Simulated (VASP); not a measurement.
**CSO: equation of state with PBE**

Crystal: CSO.

```
S O C
1.0
     2.60072   -3.62786    0.00000
     2.60072    3.62786    0.00000
    -0.93099    0.00000    4.14162
S O C
1 1 1
Direct
  0.31168 0.31168 0.99850
  0.78374 0.78374 0.43643
  0.58039 0.58039 0.24835
```

The cell comes from a database or a generator and needn't be the stable form of this composition.

| Property | Result |
| --- | --- |
| Program | VASP 6.6.1 |
| Task | equation of state |
| Functional | PBE |
| Potentials or basis | VASP PAW PBE potentials, release 64 (S, O, C) |
| Cutoff | 520 eV |
| k mesh | 7 × 7 × 7 |
| Occupations | fermi-dirac, width 0.05 eV |
| Spin | no spin polarisation |
| Further INCAR settings | ALGO = Normal; EDIFF = 1e-07; NBANDS = 15 |

The equilibrium volume is 26.16 Å³/atom and the bulk modulus at fixed shape and positions is 61 GPa. The pressure derivative of the bulk modulus is 3.8.

Energy against volume, from the lowest point:
| volume (Å³/atom) | energy (meV/atom) |
| --- | --- |
| 24.488 | 22.80 |
| 25.009 | 10.42 |
| 25.530 | 2.97 |
| 26.051 | 0.00 |
| 26.572 | 1.10 |
| 27.093 | 5.89 |
| 27.614 | 14.03 |

All runs of the series together: 17 min on 1 thread of AMD EPYC 7R43 64-Core Processor (Zen 3), on a shared host.

Caveat: the standard files for N, O and F lose accuracy on very short bonds; the cell was scaled at fixed shape and fractional positions, which overstates the stiffness of a crystal with free parameters, most of all of layers and chains.
